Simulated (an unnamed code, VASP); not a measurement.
# Cross-check of PtS2 between VASP and the unnamed code

One calculation is typed for both programs; each brings its own data sets. How far apart do they land? The two relaxations start from unlike cells of this crystal (the structure described is the unnamed code's start), so only their ends are compared.

Program: the unnamed code. Level of theory: plane waves, with VASP 6.6.1 beside it; BLYP with D3(BJ), PBEsol with D3(BJ) and BLYP. Results are calculated unless marked as measured.

## 1. Starting point

The structure is trigonal, space group P-3m1 (No. 164). The conventional cell has a = 3.543 Å, b = 3.543 Å, c = 5.039 Å, α = 90.00°, β = 90.00°, γ = 120.00°. Nearest to Pt lie 6 S at 2.34 Å. Nearest to S lie 3 Pt at 2.34 Å. Farther neighbours and most contacts between anions are not listed.

As a file:

```xyz
3
Lattice="3.5432 0.0000 0.0000 -1.7716 3.0685 0.0000 0.0000 0.0000 5.0388" Properties=species:S:1:pos:R:3 pbc="T T T"
Pt    0.0000    0.0000    0.0000
S     0.0000    2.0457    1.1438
S     1.7716    1.0228    3.8950
```

## 2. VASP: relaxation of cell and atoms, BLYP with D3(BJ)

The relaxed volume is the usual yardstick between codes: in a stiff, nearly cubic crystal its relative difference is about their pressure difference at one cell divided by the bulk modulus.

Lines of VASP's logs that name or quote its potential files are left out.

Input file INCAR:

```
SYSTEM = PtS2
PREC = Accurate
ENCUT = 500
EDIFF = 1E-07
NELM = 120
ISMEAR = 0
SIGMA = 0.02
LREAL = .FALSE.
ALGO = Normal
GGA = B5
ALDAX = 1
AGGAX = 1
AGGAC = 1
ALDAC = 0
IVDW = 12
VDW_S6 = 1
VDW_S8 = 2.6996
VDW_A1 = 0.4298
VDW_A2 = 4.2359
NBANDS = 17
LASPH = .TRUE.
LORBIT = 11
LWAVE = .FALSE.
LCHARG = .FALSE.
ISIF = 3
IBRION = 2
NSW = 80
EDIFFG = -0.005
GGA_COMPAT = .FALSE.
NELMIN = 4
KPAR = 2
```

Input file POSCAR:

```
PtS2
1.0
    3.6078873838      0.0000000000      0.0000000000
   -1.8039436919      3.1245219076      0.0000000000
    0.0000000000      0.0000000000      4.6376961670
Pt S
1 2
Direct
    0.0000000000      0.0000000000      0.0000000000
    0.3333333333      0.6666666667      0.2643845360
    0.6666666667      0.3333333333      0.7356154640
```

Input file KPOINTS:

```
Automatic mesh
0
Gamma
9 9 6
0 0 0
```

Potentials, in the order of the species: Pt and S (PBE family, release 64).

The run is started by

```
> mpirun -np 2 vasp_std
```

Numbers of over 12 decimals in the logs are rounded to 6 here.

The program printed:

```text
[banner, memory and clock lines left out]
running    2 mpi-ranks, on    1 nodes
 distrk:  each k-point on    1 cores,    2 groups
 distr:  one band on    1 cores,    1 groups

 POSCAR found type information on POSCAR PtS
 POSCAR found :  2 types and       3 ions
|                                                                             |
|               ----> ADVICE to this user running VASP <----                  |
|                                                                             |
|     You enforced a specific xc type in the INCAR file but a different       |
|     [... a line on the potential file left out ...]
|     I HOPE YOU KNOW WHAT YOU ARE DOING!                                     |
|                                                                             |

 LDA part: xc-table for (Slater(with rela. corr.)+VWN5), standard interpolation
 POSCAR, INCAR and KPOINTS ok, starting setup
 FFT: planning ... GRIDC
 FFT: planning ... GRID_SOFT
 FFT: planning ... GRID
 WAVECAR not read
 entering main loop
       N       E                     dE             d eps       ncg     rms          rms(c)
DAV:   1     0.111894687965E+03    0.11189E+03   -0.10328E+04  2140   0.112E+03
DAV:   2    -0.963358966105E+01   -0.12153E+03   -0.11818E+03  2643   0.226E+02
DAV:   3    -0.144611402484E+02   -0.48276E+01   -0.47965E+01  2654   0.468E+01
DAV:   4    -0.145098746468E+02   -0.48734E-01   -0.48696E-01  2793   0.516E+00
DAV:   5    -0.145106599542E+02   -0.78531E-03   -0.78520E-03  2808   0.632E-01    0.168E+01
DAV:   6    -0.133934252503E+02    0.11172E+01   -0.80336E+00  2135   0.278E+01    0.122E+01
DAV:   7    -0.130327579737E+02    0.36067E+00   -0.16899E+00  2147   0.132E+01    0.554E+00
DAV:   8    -0.130304322460E+02    0.23257E-02   -0.86610E-02  2425   0.205E+00    0.162E+00
DAV:   9    -0.130277903475E+02    0.26419E-02   -0.10440E-02  2593   0.110E+00    0.214E-01
DAV:  10    -0.130279593396E+02   -0.16899E-03   -0.13736E-03  2574   0.255E-01    0.740E-02
DAV:  11    -0.130279993279E+02   -0.39988E-04   -0.48349E-05  2648   0.650E-02    0.391E-02
DAV:  12    -0.130279975627E+02    0.17652E-05   -0.62451E-06  2618   0.241E-02    0.629E-03
DAV:  13    -0.130279977810E+02   -0.21829E-06   -0.74422E-07  2735   0.818E-03    0.226E-03
DAV:  14    -0.130279979294E+02   -0.14833E-06   -0.92948E-08  1368   0.234E-03    0.554E-04
DAV:  15    -0.130279979208E+02    0.85538E-08   -0.65283E-09  1218   0.684E-04
   1 F= -.15987951E+02 E0= -.15987937E+02  d E =-.159880E+02
[...]
2 F= -.15987955E+02 E0= -.15987940E+02  d E =-.401277E-05
[...]
3 F= -.15987956E+02 E0= -.15987941E+02  d E =-.550327E-05
[...]
4 F= -.15987958E+02 E0= -.15987943E+02  d E =-.196746E-05
 ZBRENT: can't locate minimum, use default step
 trial-energy change:   -0.000002  1 .order   -0.000002   -0.000002   -0.000002
 step:   0.6677(harm=  1.1337)  dis= 0.00050  next Energy=   -15.987964 (dE=-0.777E-05)
 bond charge predicted
       N       E                     dE             d eps       ncg     rms          rms(c)
DAV:   1    -0.130254503423E+02    0.32699E-03   -0.80081E-04  2108   0.176E-01    0.215E-02
DAV:   2    -0.130254477273E+02    0.26150E-05   -0.46031E-05  2530   0.551E-02    0.104E-02
DAV:   3    -0.130254466113E+02    0.11160E-05   -0.26657E-06  2785   0.151E-02    0.452E-03
DAV:   4    -0.130254462025E+02    0.40883E-06   -0.16450E-06  2218   0.870E-03    0.235E-03
DAV:   5    -0.130254462233E+02   -0.20762E-07   -0.16435E-07  1737   0.298E-03
   5 F= -.15987962E+02 E0= -.15987944E+02  d E =-.528648E-05
 curvature:  -1.33 expect dE=-0.860E-06 dE for cont linesearch -0.682E-06
 trial: gam=-0.14085 g(F)=  0.220E-06 g(S)=  0.428E-06 ort = 0.464E-05 (trialstep = 0.267E+00)
 search vector abs. value=  0.172E-06
 reached required accuracy - stopping structural energy minimisation
```

Hardware: 2 MPI ranks of Intel Xeon Platinum 8488C (Sapphire Rapids), shared host.

OUTCAR, selected parts (step 2):

```text
ion  position               nearest neighbor table
   1  0.000  0.000  0.000-   2 2.42   3 2.42   3 2.42   2 2.42   3 2.42   2 2.42
   2  0.333  0.667  0.264-   1 2.42   1 2.42   1 2.42
   3  0.667  0.333  0.736-   1 2.42   1 2.42   1 2.42

  LATTYP: Found a hexagonal cell.
 ALAT       =     3.6078873838
 C/A-ratio  =     1.2854326296

 Subroutine GETGRP returns: Found 12 space group operations
 (whereof 12 operations were pure point group operations)

The static configuration has the point symmetry D_3d.

 Found     62 irreducible k-points:

   k-points           NKPTS =     62   k-points in BZ     NKDIM =     62   number of bands    NBANDS=     17

   dimension x,y,z NGX =    28 NGY =   28 NGZ =   36
   dimension x,y,z NGXF=    56 NGYF=   56 NGZF=   72

   ENCUT  =  500.0 eV  36.75 Ry    6.06 a.u.   6.58  6.58  8.46*2*pi/ulx,y,z

   NELECT =      22.0000    total number of electrons

 k-points in reciprocal lattice and weights: Automatic mesh
   0.00000000  0.00000000  0.00000000       0.002
   0.11111111 -0.00000000  0.00000000       0.012
   0.22222222 -0.00000000  0.00000000       0.012
   0.33333333  0.00000000  0.00000000       0.012
   0.44444444 -0.00000000  0.00000000       0.012
   0.11111111  0.11111111  0.00000000       0.012
   0.22222222  0.11111111  0.00000000       0.025
   0.33333333  0.11111111  0.00000000       0.025
   0.44444444  0.11111111  0.00000000       0.012
[...]
0.33333333  0.22222222  0.50000000       0.025
   0.33333333  0.33333333  0.50000000       0.004

 Edisp (eV)   -2.96218

 average (electrostatic) potential at core
       1 -67.5667       2 -84.3182       3 -84.3182

 E-fermi :   8.3811

 k-point     1 :       0.0000    0.0000    0.0000
  band No.  band energies     occupation
    ...
      7       4.1943      2.00000
      8       5.8079      2.00000
      9       6.7089      2.00000
     10       6.7089      2.00000
     11       8.3668      1.68754
     12       9.2509      0.00000
     13       9.2509      0.00000
     14      12.0986      0.00000
     15      13.1494      0.00000
     16      15.8267      0.00000
    ...

 k-point     2 :       0.1111   -0.0000    0.0000
  band No.  band energies     occupation
    ...
      7       4.0827      2.00000
      8       5.4286      2.00000
      9       6.4964      2.00000
     10       6.6138      2.00000
     11       7.7879      2.00000
     12       9.3436      0.00000
     13       9.5165      0.00000
     14      12.8238      0.00000
     15      13.7020      0.00000
     16      15.5403      0.00000
    ...

 k-point     3 :       0.2222   -0.0000    0.0000
  band No.  band energies     occupation
    ...
      7       3.8874      2.00000
      8       4.8194      2.00000
      9       6.1712      2.00000
     10       6.2409      2.00000
     11       6.9251      2.00000
     12       9.6771      0.00000
     13       9.6771      0.00000
     14      13.6527      0.00000
     15      14.5116      0.00000
     16      15.9994      0.00000
    ...

 Edisp (eV)   -2.96252

  Total       0.00309     0.00309    -0.00274     0.00000     0.00000     0.00000
  in kB       0.09485     0.09485    -0.08404     0.00000     0.00000     0.00000
  external pressure =        0.04 kB  Pullay stress =        0.00 kB

  energy-cutoff  :      500.00
  volume of cell :       52.24
      direct lattice vectors                 reciprocal lattice vectors
     3.607948798  0.000000000  0.000000000     0.277165796  0.160021758 -0.000000000
    -1.803974399  3.124575093  0.000000000    -0.000000000  0.320043516 -0.000000000
     0.000000000  0.000000000  4.633927032    -0.000000000 -0.000000000  0.215799686

 POSITION                                       TOTAL-FORCE (eV/Angst)
 -----------------------------------------------------------------------------------
      0.00000      0.00000      4.63393        -0.000000     -0.000000      0.000000
     -0.00000      2.08305      1.22602         0.000000      0.000000      0.001511
      1.80397      1.04153      3.40790        -0.000000     -0.000000     -0.001511
 -----------------------------------------------------------------------------------
    total drift:                                0.000000     -0.000000      0.000000

  FREE ENERGIE OF THE ION-ELECTRON SYSTEM (eV)
  ---------------------------------------------------
  free  energy   TOTEN  =       -15.9879617657 eV

  energy  without entropy=      -15.9879269805  energy(sigma->0) =      -15.98794437

 reached required accuracy - stopping structural energy minimisation

 total charge
# of ion       s       p       d       tot
------------------------------------------
    1        0.678   0.709   7.988   9.375
    2        1.381   2.274   0.000   3.655
    3        1.381   2.274   0.000   3.655
--------------------------------------------------
tot          3.439   5.258   7.988  16.684

[... 3 further parts left out ...]
```

CONTCAR:

```
PtS2
   1.00000000000000
     3.6079487975197733    0.0000000000000000    0.0000000000000000
    -1.8039743987598866    3.1245750934302103    0.0000000000000000
     0.0000000000000000    0.0000000000000001    4.6339270324063975
  Pt              S
     1     2
Direct
     0.0000000000000000    0.0000000000000000    1.0000000000000000
     0.3333333332999970    0.6666666667000030    0.2645755547245143
     0.6666666667000030    0.3333333332999970    0.7354244452754859
```

## 3. The unnamed code: relaxation of cell and atoms, BLYP with D3(BJ)

The unnamed code runs on its default PAW (the set named soft_2) files.

Its own start cell and the same functional (in two slightly different forms), mesh and smearing now go to the unnamed code, which takes its cutoff from its data sets.

Input file input.yaml:

```yaml
crystal:
  lattice:
    - [3.5432, 0.0, 0.0]
    - [-1.7716, 3.0685012107, 0.0]
    - [0.0, 0.0, 5.0388]
  atoms:
    - { symbol: Pt, position: [0.0, 0.0, 0.0] }
    - { symbol: S, position: [0.3333333333, 0.6666666667, 0.227] }
    - { symbol: S, position: [0.6666666667, 0.3333333333, 0.773] }
kpoints:
  mp_grid: { grid: [9, 9, 6] }
hamiltonian:
  xc: blyp
  dispersion: d3bj
scf:
  occupations: { method: gaussian, width: 0.02 }
output:
  forces: true
  stress: true
  eigenvalues: true
relax:
  adjacent_minimum: "off"
  f_tol: 0.005
  max_steps: 60
  cell: { stress_tol: 0.03 }
```

The run is started by

```
> dft run input.yaml --threads 4 --pin off --max-ram 8192MiB --backend cpu --events-out ev --progress --plain --runs-dir out
```

The program printed:

```text
Engine: dft, aarch64-unknown-linux-gnu
Pseudopotentials: kind: paw
Pseudopotential: Pt, paw, valence charge 18, recommended cutoff 420 eV (normal), Pt.paw
Pseudopotential: S, paw, valence charge 6, recommended cutoff 420 eV (normal), S.paw
Functional definition: BLYP
  parameter beta = 0.0042
  parameter a = 0.04918
  parameter b = 0.132
  parameter c = 0.2533
  parameter d = 0.349
  exchange = b88_x(beta = beta)
  correlation = lyp_c(a = a, b = b, c = c, d = d)
Crystal: 3 atoms, lattice volume = 54.783 Å³
Basis set: ecut = 420 eV, 1043 PW (Γ), exchange–correlation on 48×48×72 points (8 copies of the dense FFT grid, shifted against one another)
Bands: 19, of which v1, the nominal top of the filled ones, is band 15 counted from 1 (14 counted from 0)
Symmetry: 12 space group operations
Space group: P-3m1 (ITA 164), of the structure as read, at distance tolerance 3.8e-5 Å
k-points: 62 of 486
Non-local potential: Pt, projectors of the file, l = 0: 3, l = 1: 2, l = 2: 2, l = 3: 1
Non-local potential: S, projectors of the file, l = 0: 2, l = 1: 2, l = 2: 2
PAW form: soft (Blöchl's): semilocal exchange-correlation on the pseudo side does not see the compensation charge
PAW frozen core: Pt, regenerated for the run's functional, and the local potential with it (the file was generated under x = pbe(κ = 0.804, μ = 0.219515), c = pbe(β = 0.066725))
PAW frozen core: S, regenerated for the run's functional, and the local potential with it (the file was generated under x = pbe(κ = 0.804, μ = 0.219515), c = pbe(β = 0.066725))
PAW one-centre angular grid: Pt, 590 points (default); XC on 64 Gauss nodes
PAW one-centre angular grid: S, 110 points (default); XC on 64 Gauss nodes
Initial density: superposition of atomic densities (neutral atoms: chi_scale 0, normalization atom), corrected by the library's trained network
Initial wavefunctions: pseudopotential atomic-orbital guess
Functional: x = b88, c = lyp
SCF iter   1: F=—  HF=-14365.684294 eV  |F-HF|=—  |Δ(HF+E_count)|=         —  Δρ=9.80e-3  dr2=5.21e-2  ethr=1.77e-3  ⟨swp⟩=6.1  Hψ=6380  notcnv=0
preconditioner: auto → Resta (q_TF=auto, 2.468 Å⁻¹)  ε∞=6.6  [insulator: Δε(μ)=1.049 eV  Ē_g=9.983 eV  σ=0.020 eV  W_gap=1.00  n_scr=20 (ndim 8)  ℏωp=23.5 eV  f_vac=0.021  D(μ)=0.00/eV (n_scr^D=0)  ε∞_Penn≈6.6]
SCF iter   2: F=—  HF=-14365.669049 eV  |F-HF|=—  |Δ(HF+E_count)|=   1.52e-2  Δρ=4.52e-3  dr2=1.22e-2  ethr=1.74e-4  ⟨swp⟩=2.4  Hψ=2169  notcnv=0
SCF iter   3: F=—  HF=-14365.665095 eV  |F-HF|=—  |Δ(HF+E_count)|=   3.95e-3  Δρ=1.78e-3  dr2=2.03e-3  ethr=4.05e-5  ⟨swp⟩=2.1  Hψ=2085  notcnv=0
SCF iter   4: F=—  HF=-14365.664715 eV  |F-HF|=—  |Δ(HF+E_count)|=   3.80e-4  Δρ=4.26e-4  dr2=8.78e-5  ethr=6.78e-6  ⟨swp⟩=2.5  Hψ=1860  notcnv=0
SCF iter   5: F=—  HF=-14365.664696 eV  |F-HF|=—  |Δ(HF+E_count)|=   1.94e-5  Δρ=8.24e-5  dr2=3.34e-6  ethr=2.93e-7  ⟨swp⟩=2.5  Hψ=2051  notcnv=0
SCF iter   6: F=—  HF=-14365.664698 eV  |F-HF|=—  |Δ(HF+E_count)|=   2.75e-6  Δρ=2.11e-5  dr2=2.23e-7  ethr=1.11e-8  ⟨swp⟩=2.1  Hψ=1669  notcnv=0
SCF iter   7: F=-14365.664699 eV  HF=-14365.664699 eV  |F-HF|=4.13e-9  |Δ(HF+E_count)|=   2.44e-7  Δρ=3.20e-6  dr2=3.49e-9  ethr=3.33e-10  ⟨swp⟩=5.2  Hψ=4869  notcnv=0
SCF 1 converged in 7 iterations: F = -14365.664699 eV  dr2 = 3.49e-9
  greatest PAW one-centre occupation: 1.000 electrons in one spin orbital (limit 2), on the Pt atom at site 0 (counted from 0), in its partial waves of l = 0
relax step   1: F+E_penalty+E_count = -14365.66469868 eV  Δ(F+E_penalty+E_count) = +0.000e0 eV  max|allowed force component| = 1.935e0 eV/Å  Δτ_max = 0.0000 Å  P = +10.838 GPa  Ω = 54.783 Å³  (7 SCF iters, dr2 threshold 1.00e-7 eV, accepted)
[...]
relax step   4: F+E_penalty+E_count = -14365.97154805 eV  Δ(F+E_penalty+E_count) = -3.748e-3 eV  max|allowed force component| = 1.739e-3 eV/Å  Δτ_max = 0.0128 Å  P = -0.283 GPa  Ω = 52.453 Å³  energy of the carried Pulay correction = +3.877e-4 eV  (6 SCF iters, dr2 threshold 3.00e-7 eV, accepted)
[...]
relax step   5: F+E_penalty+E_count = -14365.97180683 eV  Δ(F+E_penalty+E_count) = -2.588e-4 eV  max|allowed force component| = 8.675e-4 eV/Å  Δτ_max = 0.0044 Å  P = +0.008 GPa  Ω = 52.203 Å³  energy of the carried Pulay correction = +4.302e-4 eV  (6 SCF iters, dr2 threshold 2.19e-7 eV, accepted)
[...]
relax step   6: F+E_penalty+E_count = -14365.97149113 eV  Δ(F+E_penalty+E_count) = +3.157e-4 eV  max|allowed force component| = 1.010e-3 eV/Å  Δτ_max = 0.0000 Å  P = +0.008 GPa  Ω = 52.203 Å³  stress off target by 1.54e-2 GPa  SCF on the basis re-selected at this cell (its energy is not comparable with the rows above)  (9 SCF iters)
basis re-selected at this cell: Δ(F+E_penalty+E_count) = +3.157e-4 eV, ΔP = -0.000 GPa vs the last step (what re-selecting the basis moved, of the pressure what is left beyond the Pulay correction that the steps carried, after the strain that the cell walked since its last selection, with what the two solves' SCF thresholds leave and, on support functions, any second-order correction that the steps lacked; it is no measure of the basis error at this ecutwfc). The dense FFT grid was sized anew with the basis: this SCF ran on 25×25×32 points, the steps before it on 24×24×36, so part of this shift can come from that change (see relax.cell in the input reference). [rest of the remark cut]
SCF converged after 9 iterations
Free energy (F): -14365.971491 eV
Harris-Foulkes:  -14365.971491 eV  (|F-HF|=1.82e-12)
Internal energy: -14365.971428 eV  (E = F + TS)
E sigma→0 (E₀):  -14365.971459 eV
Entropy (-TS):   -0.000063 eV (-0.021 meV/atom)
Fermi energy:    12.808431 eV
--- Per-component energies (eV) ---
  E_band       = -275.845126
  E_kinetic    = 853.170939
  E_local      = -2760.073580  (includes V_loc(G=0)·N_el)
  E_nonlocal   = 255.766213
  E_hartree    = 1070.748465
  E_xc         = -451.031567
  E_vxc        = -469.144703  (∫ρ·V_xc dr)
  E_paw        = -10694.961902  (= ΣΔE_a)
  E_vpaw       = -297.061101  (= ΣTr[D̂ρ^β])
  E_aug_tail   = 0.000178  (compensation charges beyond the density's cutoff)
  E_ewald      = -2636.800239
  E_disp       = -2.964955  (pairwise vdW)
  E_core_change = 0.175020  (= ΣΔE_core)
  E_smearing   = -0.000063  (= −TS)
  E_closure    = -0.000000  (closes the sum)
  Σ components = -14365.971491   (vs F -14365.971491, Δ=0.00e0)
--- Forces (eV/Å), atoms counted from 1 ---
  atom   1  Pt     0.00000000     0.00000000     0.00000000
  atom   2  S     -0.00000000     0.00000000    -0.00100987
  atom   3  S      0.00000000    -0.00000000     0.00100987
  max |Σ_I F_I| component: 2.17e-19 eV/Å
--- Stress (GPa, compression-positive) ---
        0.015450      -0.000000      -0.000000
       -0.000000       0.015450       0.000000
       -0.000000       0.000000      -0.007664
  P = ⅓ Tr σ = 0.0077 GPa (0.077 kbar)
--- Band table (eV; the first three rows and the last of 62) ---
  k-point 0: bands = [... 11 lower, 10.2261, 11.1401, 11.1401, 12.8029, 13.6753, 13.6753, 16.4963, 17.5346]
  k-point 1: bands = [... 11 lower, 10.1679, 10.9650, 10.9650, 12.2812, 13.9666, 13.9666, 16.8137, 18.0549]
  k-point 2: bands = [... 11 lower, 9.8720, 10.6661, 10.6661, 11.4253, 14.5436, 14.5436, 17.6256, 18.9754]
  k-point 61: bands = [... 11 lower, 8.1138, 9.0338, 10.1721, 10.1721, 14.6863, 14.6863, 19.2404, 20.2822]
--- Relaxed structure (5 steps of the walk, 5 accepted, 1 SCFs on fresh bases) ---
  F+E_penalty+E_count = -14365.97149113 eV   max|allowed force component| = 1.010e-3 eV/Å   (the final SCF, on the basis selected at the relaxed cell)
  cell:  # Å, volume = 52.2034 Å³
    - [3.606989, 0, 1.6389922365061862e-17]
    - [-1.803495, 3.123744, -8.194961182530938e-18]
    - [2.33081792766217e-17, 0, 4.633173]
  atoms:
    - { symbol: Pt, position: [0, 0, 0.0] }
    - { symbol: S, position: [0.333333, 0.666667, 0.264639] }
    - { symbol: S, position: [0.666667, 0.333333, 0.735361] }
```

It took 5.1 s on 4 threads of Arm Neoverse V2, shared host; peak memory 0.39 GiB.

Reading the cycles: dr2 is the Hartree energy of the density residual (eV), the measure of convergence; HF is the Harris–Foulkes estimate of the energy, which meets the free energy F at convergence.

## 4. Comparison

Known differences besides the potentials themselves: the data sets hold 30 valence electrons in the unnamed code (on its default PAW (the set named soft_2) files) and 22 in VASP; the cutoff is 420 eV in the unnamed code and 500 eV in VASP; the unnamed code makes its cores anew for this functional, VASP keeps those of its PBE data sets; VASP's log shows a relativistic correction to its local exchange, the unnamed code's none; the unnamed code adds a Pulay correction to the stress that steers its cell, VASP none. Total energies have different zeros and are not compared.

Both answers:

```csv
quantity,unnamed code,VASP,difference
volume (Å³),52.20,52.24,-0.07 %
"edge a after relaxation, in the typed setting (Å)",3.607,3.608,-0.02 %
"edge c after relaxation, in the typed setting (Å)",4.633,4.634,-0.02 %
```

(Continued in part 2 of 2.)

[Lines on the potential files, build, host, timing and source positions are cut from VASP's logs without a mark.]

[Logs are printed without paths, hosts, clocks, repeated set-up lines and the standing remarks that a program may print on its own settings, such as how far it seeks lower states.]

[Hosts, paths, dates, database ids (printed as entryN), source tags and the programs' standing remarks are cut or masked in the printed files.]

[VASP runs that did not converge can be left out without a line of their own.]
